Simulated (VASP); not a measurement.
# TeRh (P6_3mc) in VASP: further runs

Runs on TeRh. Level: PBEsol. Tasks: single point.

Everything below comes from runs of VASP 6.6.1. Logs are shortened: lines on timing, memory, paths and dates and some standing lists are left out, and cuts for length are marked.

### 1 The cell of the first run

It takes space group P6_3mc (No. 186, hexagonal). Conventional cell: a = 3.990 Å, b = 3.990 Å, c = 5.660 Å, α = 90.00°, β = 90.00°, γ = 120.00°. Te (site symmetry 3m) has 6 Rh at 2.62 to 2.80 Å within 3.5 Å. Within 3.5 Å of Rh (site symmetry 3m) lie 6 Te at 2.62 to 2.80 Å and 2 Rh at 2.83 Å.

### 2 Single point, PBEsol (all Te atoms moved +0.175 Å, as atom 1 along Cartesian [0 0 1])

INCAR reads:

```
SYSTEM = TeRh
PREC = Accurate
ENCUT = 520
EDIFF = 1E-6
ISMEAR = 0
SIGMA = 0.15
LREAL = .FALSE.
LASPH = .TRUE.
NELM = 100
ALGO = Fast
ISIF = 2
LWAVE = .FALSE.
LCHARG = .FALSE.
GGA = PS
NBANDS = 29
```

KPOINTS reads:

```
regular mesh
0
G
  12 12 8
  0 0 0
```

POSCAR reads:

```
TeRh
1.0
    3.9899994106      0.0000000000      0.0000000000
   -1.9949997053      3.4554408507      0.0000000000
    0.0000000000      0.0000000000      5.6600000000
Te Rh
2 2
Direct
    0.3333333333      0.6666666667      0.2809187279
    0.6666666667      0.3333333333      0.7809187279
    0.0000000000      0.0000000000      0.0000000000
    0.0000000000      0.0000000000      0.5000000000
```

Potentials or basis: VASP PAW PBE potentials, release 64 (Te, Rh_pv).

Launch:

```bash
> cat potpaw_PBE.64/Te/POTCAR potpaw_PBE.64/Rh_pv/POTCAR > POTCAR
> mpirun -np 1 vasp_std > vasp.out
```

OUTCAR:

```text
SYSTEM = TeRh
   PREC = Accurate
   ENCUT = 520
   EDIFF = 1E-6
   ISMEAR = 0
   LREAL = .FALSE.
   LASPH = .TRUE.
   NELM = 100
   ISIF = 2
   GGA = PS

 ion  position               nearest neighbor table
   1  0.333  0.667  0.281-   4 2.62   4 2.62   4 2.62   3 2.80   3 2.80   3 2.80   2 3.65   2 3.65
                             2 3.65   2 3.65   2 3.65   2 3.65
   2  0.667  0.333  0.781-   3 2.62   3 2.62   3 2.62   4 2.80   4 2.80   4 2.80   1 3.65   1 3.65
                             1 3.65   1 3.65   1 3.65   1 3.65
   3  0.000  0.000  0.000-   2 2.62   2 2.62   2 2.62   1 2.80   1 2.80   1 2.80   4 2.83   4 2.83

   4  0.000  0.000  0.500-   1 2.62   1 2.62   1 2.62   2 2.80   2 2.80   2 2.80   3 2.83   3 2.83

  LATTYP: Found a hexagonal cell.
 ALAT       =     3.9899994106
 C/A-ratio  =     1.4185465755

  Lattice vectors:

 A1 = (   3.9899994106,   0.0000000000,   0.0000000000)
 A2 = (  -1.9949997053,   3.4554408507,   0.0000000000)
 A3 = (   0.0000000000,   0.0000000000,   5.6600000000)

Analysis of symmetry for initial positions (statically):
=====================================================================
 Subroutine PRICEL returns:
 Original cell was already a primitive cell.

 Routine SETGRP: Setting up the symmetry group for a
 hexagonal supercell.

 Subroutine GETGRP returns: Found 12 space group operations
 (whereof  6 operations were pure point group operations)
 out of a pool of 24 trial point group operations.

The static configuration has the point symmetry C_3v.
 The point group associated with its full space group is C_6v.

Analysis of symmetry for dynamics (positions and initial velocities):
=====================================================================
 Subroutine PRICEL returns:
 Original cell was already a primitive cell.

 Routine SETGRP: Setting up the symmetry group for a
 hexagonal supercell.

 Subroutine GETGRP returns: Found 12 space group operations
 (whereof  6 operations were pure point group operations)
 out of a pool of 24 trial point group operations.

The dynamic configuration has the point symmetry C_3v.
 The point group associated with its full space group is C_6v.

 Subroutine INISYM returns: Found 12 space group operations
 (whereof  6 operations are pure point group operations),
 and found     1 'primitive' translations

----------------------------------------------------------------------------------------

                                     Primitive cell

  volume of cell :      78.0356

  direct lattice vectors                    reciprocal lattice vectors
     3.989999411  0.000000000  0.000000000     0.250626603  0.144699337  0.000000000
[... 96 lines left out ...]
   ISIF   =      2    stress and relaxation
   ISYM   =      2    0-nonsym 1-usesym 2-fastsym
   POTIM  = 0.5000    time-step for ionic-motion
   TEBEG  =    0.0;   TEEND  =   0.0 temperature during run
   PSTRESS=    0.0 pullay stress
   NELECT =      42.0000    total number of electrons
   NUPDOWN=      -1.0000    fix difference up-down
   EMIN   =  10.00;   EMAX   =-10.00  energy-range for DOS
   EFERMI =   0.00;   METHOD = LEGACY
   ISMEAR =     0;   SIGMA  =   0.15  broadening in eV -4-tet -1-fermi 0-gaus
   EFERMI_NEDOS =   21; number of points for ismear=-14 and -15
   IALGO  =     68    algorithm
   IMIX   =      4    mixing-type and parameters
     AMIX     =   0.40;   BMIX     =  1.00
     AMIX_MAG =   1.60;   BMIX_MAG =  1.00
  volume/ion in A,a.u.               =      19.51       131.65
  Fermi-wavevector in a.u.,A,eV,Ry     =   1.331661  2.516474 24.127498  1.773321
  Thomas-Fermi vector in A             =   2.460655
   LORBIT       =      0    0 simple, 1 ext, 2 COOP (PROOUT), +10 PAW based schemes
   GGA     = PS    functional components
   LHFCALC =     F    Hartree Fock is set to
   AEXX    =    0.0000 exact exchange contribution
   IVDW    =     0    specifies the selected vdW correction
   LEPSILON=     F    determine dielectric tensor
   LRPA    =     F    only Hartree local field effects (RPA)
 non-spin polarized calculation
 RMM-DIIS sequential band-by-band and
 Gauss-broadening in eV      SIGMA  =   0.15
  energy-cutoff  :      520.00
  volume of cell :       78.04
 maximum number of plane-waves:      2124
 NGX is ok and might be reduce to    30
   NGX = 15   NGY = 15   NGZ = 21

 number of electron      42.0000023 magnetization

 Free energy of the ion-electron system (eV)
  ---------------------------------------------------
  ext. energy  EPLUGINS =         0.00000000
  ---------------------------------------------------
  free energy    TOTEN  =       -24.54770546 eV

  energy without entropy =      -24.51906778  energy(sigma->0) =      -24.53338662

 E-fermi :  10.4604     XC(G=0): -11.8298

 val. band max:       10.4573162394   @ k =   0.3333   0.0833   0.5000
 cond. band min:      10.4748509167   @ k =   0.3333   0.2500   0.1250
 fundamental gap:      0.0175346773
 Fermi energy:        10.4603690995

 k-point     1 :       0.0000    0.0000    0.0000
  band No.  band energies     occupation
      1     -35.9832      2.00000
      2     -35.8164      2.00000
      3     -35.8164      2.00000
      4     -35.7912      2.00000
      5     -35.7912      2.00000
      6     -35.7378      2.00000
[... 757 lines left out ...]
     28      17.0538      0.00000
     29      18.3104      0.00000

 [... further k-points ...]

------------------------ aborting loop because EDIFF is reached ----------------------------------------

  FORCE on cell =-STRESS in cart. coord.  units (eV):
  Direction    XX          YY          ZZ          XY          YZ          ZX
  --------------------------------------------------------------------------------------
  -------------------------------------------------------------------------------------
  Total        0.8549785      0.8549785     -0.2342155      0.0000000      0.0000000      0.0000000
  in kB       17.5538771     17.5538771     -4.8087652      0.0000000      0.0000000      0.0000000
  external PRESSURE =      10.0996630 kB  Pullay stress =       0.0000000 kB

 VOLUME and BASIS-vectors are now :
 -----------------------------------------------------------------------------
  energy-cutoff  :      520.00
  volume of cell :       78.04
      direct lattice vectors                 reciprocal lattice vectors
     3.989999411  0.000000000  0.000000000     0.250626603  0.144699337  0.000000000
    -1.994999705  3.455440851  0.000000000     0.000000000  0.289398674  0.000000000
     0.000000000  0.000000000  5.660000000     0.000000000  0.000000000  0.176678445

 POSITION                                       TOTAL-FORCE (eV/Angst)
 -----------------------------------------------------------------------------------
     -0.00000      2.30363      1.59000         0.000000     -0.000000     -0.622437
      1.99500      1.15181      4.42000        -0.000000      0.000000     -0.622437
      0.00000      0.00000      0.00000         0.000000      0.000000      0.622437
      0.00000      0.00000      2.83000         0.000000      0.000000      0.622437
 -----------------------------------------------------------------------------------
    total drift:                                0.000000      0.000000     -0.000628

  FREE ENERGIE OF THE ION-ELECTRON SYSTEM (eV)
  ---------------------------------------------------
  free  energy   TOTEN  =       -24.5477054634 eV

  energy  without entropy=      -24.5190677757  energy(sigma->0) =      -24.53338662
```

OSZICAR:

```text
N       E                     dE             d eps       ncg     rms          rms(c)
DAV:   1     0.375641435016E+03    0.37564E+03   -0.23240E+04  6102   0.141E+03
DAV:   2    -0.102961825922E+02   -0.38594E+03   -0.37569E+03  6064   0.390E+02
DAV:   3    -0.246941659517E+02   -0.14398E+02   -0.14141E+02  6437   0.752E+01
DAV:   4    -0.249137875183E+02   -0.21962E+00   -0.21934E+00  6121   0.914E+00
DAV:   5    -0.249186028482E+02   -0.48153E-02   -0.48151E-02  6328   0.137E+00    0.155E+01
RMM:   6    -0.246426511002E+02    0.27595E+00   -0.47749E-01  5555   0.493E+00    0.853E+00
RMM:   7    -0.245796431941E+02    0.63008E-01   -0.24212E-01  5634   0.205E+00    0.259E+00
RMM:   8    -0.245488966846E+02    0.30747E-01   -0.12210E-01  5708   0.242E+00    0.725E-01
RMM:   9    -0.245475688194E+02    0.13279E-02   -0.11774E-02  6010   0.715E-01    0.166E-01
RMM:  10    -0.245476970436E+02   -0.12822E-03   -0.17512E-03  6721   0.235E-01    0.127E-01
RMM:  11    -0.245477040654E+02   -0.70218E-05   -0.14783E-04  6833   0.765E-02    0.890E-02
RMM:  12    -0.245477045196E+02   -0.45415E-06   -0.45620E-05  6099   0.381E-02    0.229E-02
RMM:  13    -0.245477056106E+02   -0.10910E-05   -0.13678E-05  6194   0.236E-02    0.799E-03
RMM:  14    -0.245477054634E+02    0.14717E-06   -0.29269E-06  4386   0.110E-02
   1 F= -.24547705E+02 E0= -.24533387E+02  d E =-.286377E-01
```

Run time: 5 min. Hardware: 1 thread of Oxide Virtual Turin-like, shared host; peak memory 0.28 GiB.

What came out:

* Free energy: -24.5477 eV
* Pressure: 1.0 GPa
* Largest force: 0.622 eV/Å
* Band gap on the k mesh: zero (bands 21 and 22 overlap by 2.85 eV)

Forces in eV/Å, atoms in the order of the input:
```
Te   0.000  0.000 -0.622
Te   0.000  0.000 -0.622
Rh   0.000  0.000  0.622
Rh   0.000  0.000  0.622
```

Caveat: the cell differs from its parent crystal (all Te atoms moved +0.175 Å, as atom 1 along Cartesian [0 0 1]); the PAW data sets were made with another functional, which shifts forces and pressure a little; spin-orbit coupling is left out, which moves the levels of the heavy elements.

### 3 Single point, PBEsol (all Te atoms moved +0.125 Å, as atom 1 along Cartesian [0 0 1])

INCAR reads:

```
PREC = Accurate
ENCUT = 520
EDIFF = 1E-6
ISMEAR = 0
SIGMA = 0.15
LREAL = F
LASPH = T
NELM = 60
ALGO = Fast
ISIF = 2
LWAVE = F
LCHARG = T
GGA = PS
LELF = T
LVHAR = T
NBANDS = 29
```

KPOINTS reads:

```
regular mesh
0
Gamma
  12 12 8
```

Changes to POSCAR since step 2:

```diff
@@ -8,4 +8,4 @@
 Direct
-    0.3333333333      0.6666666667      0.2809187279
-    0.6666666667      0.3333333333      0.7809187279
+    0.3333333333      0.6666666667      0.2720848057
+    0.6666666667      0.3333333333      0.7720848057
     0.0000000000      0.0000000000      0.0000000000
```

Potentials or basis: VASP PAW PBE potentials, release 64 (Te, Rh_pv).

Launch:

```bash
> cat potpaw_PBE.64/Te/POTCAR potpaw_PBE.64/Rh_pv/POTCAR > POTCAR
> mpirun -np 1 vasp_std > vasp.out
```

Wall time 4.2 min (1 thread of Oxide Virtual Turin-like, shared host); peak memory 0.28 GiB.

Results (log left out):

* Free energy: -24.6006 eV
* Pressure: 0.4 GPa
* Largest force: 0.438 eV/Å
* Band gap on the k mesh: zero (bands 21 and 22 overlap by 2.81 eV)

Forces in eV/Å, atoms in the order of the input:
```
Te   0.000  0.000 -0.438
Te   0.000  0.000 -0.438
Rh   0.000  0.000  0.438
Rh   0.000  0.000  0.438
```

Stress tensor (GPa, compression positive):
```
 1.05  0.00  0.00
 0.00  1.05  0.00
 0.00  0.00 -0.94
```

Levels at points of the mesh, in eV from the Fermi level:
```tsv
k point	band 17	band 18	band 19	band 20	band 21	band 22	band 23	band 24	band 25	band 26
(0.00, 0.00, 0.00)	-1.38	-1.38	-0.85	-0.85	0.44	0.88	2.45	3.07	3.07	4.55
(0.50, 0.00, 0.00)	-2.29	-2.03	-1.68	-1.34	-1.30	-0.35	1.93	3.15	4.05	4.80
(0.00, 0.00, 0.50)	-2.55	-2.55	-1.36	-1.36	1.72	1.72	1.72	1.72	4.88	4.88
(0.50, 0.00, 0.50)	-2.04	-2.04	-1.89	-1.89	0.23	0.23	1.40	1.40	3.63	3.63
```

Caveat: the cell differs from its parent crystal (all Te atoms moved +0.125 Å, as atom 1 along Cartesian [0 0 1]); the PAW data sets were made with another functional, which shifts forces and pressure a little; spin-orbit coupling is left out, which moves the levels of the heavy elements.
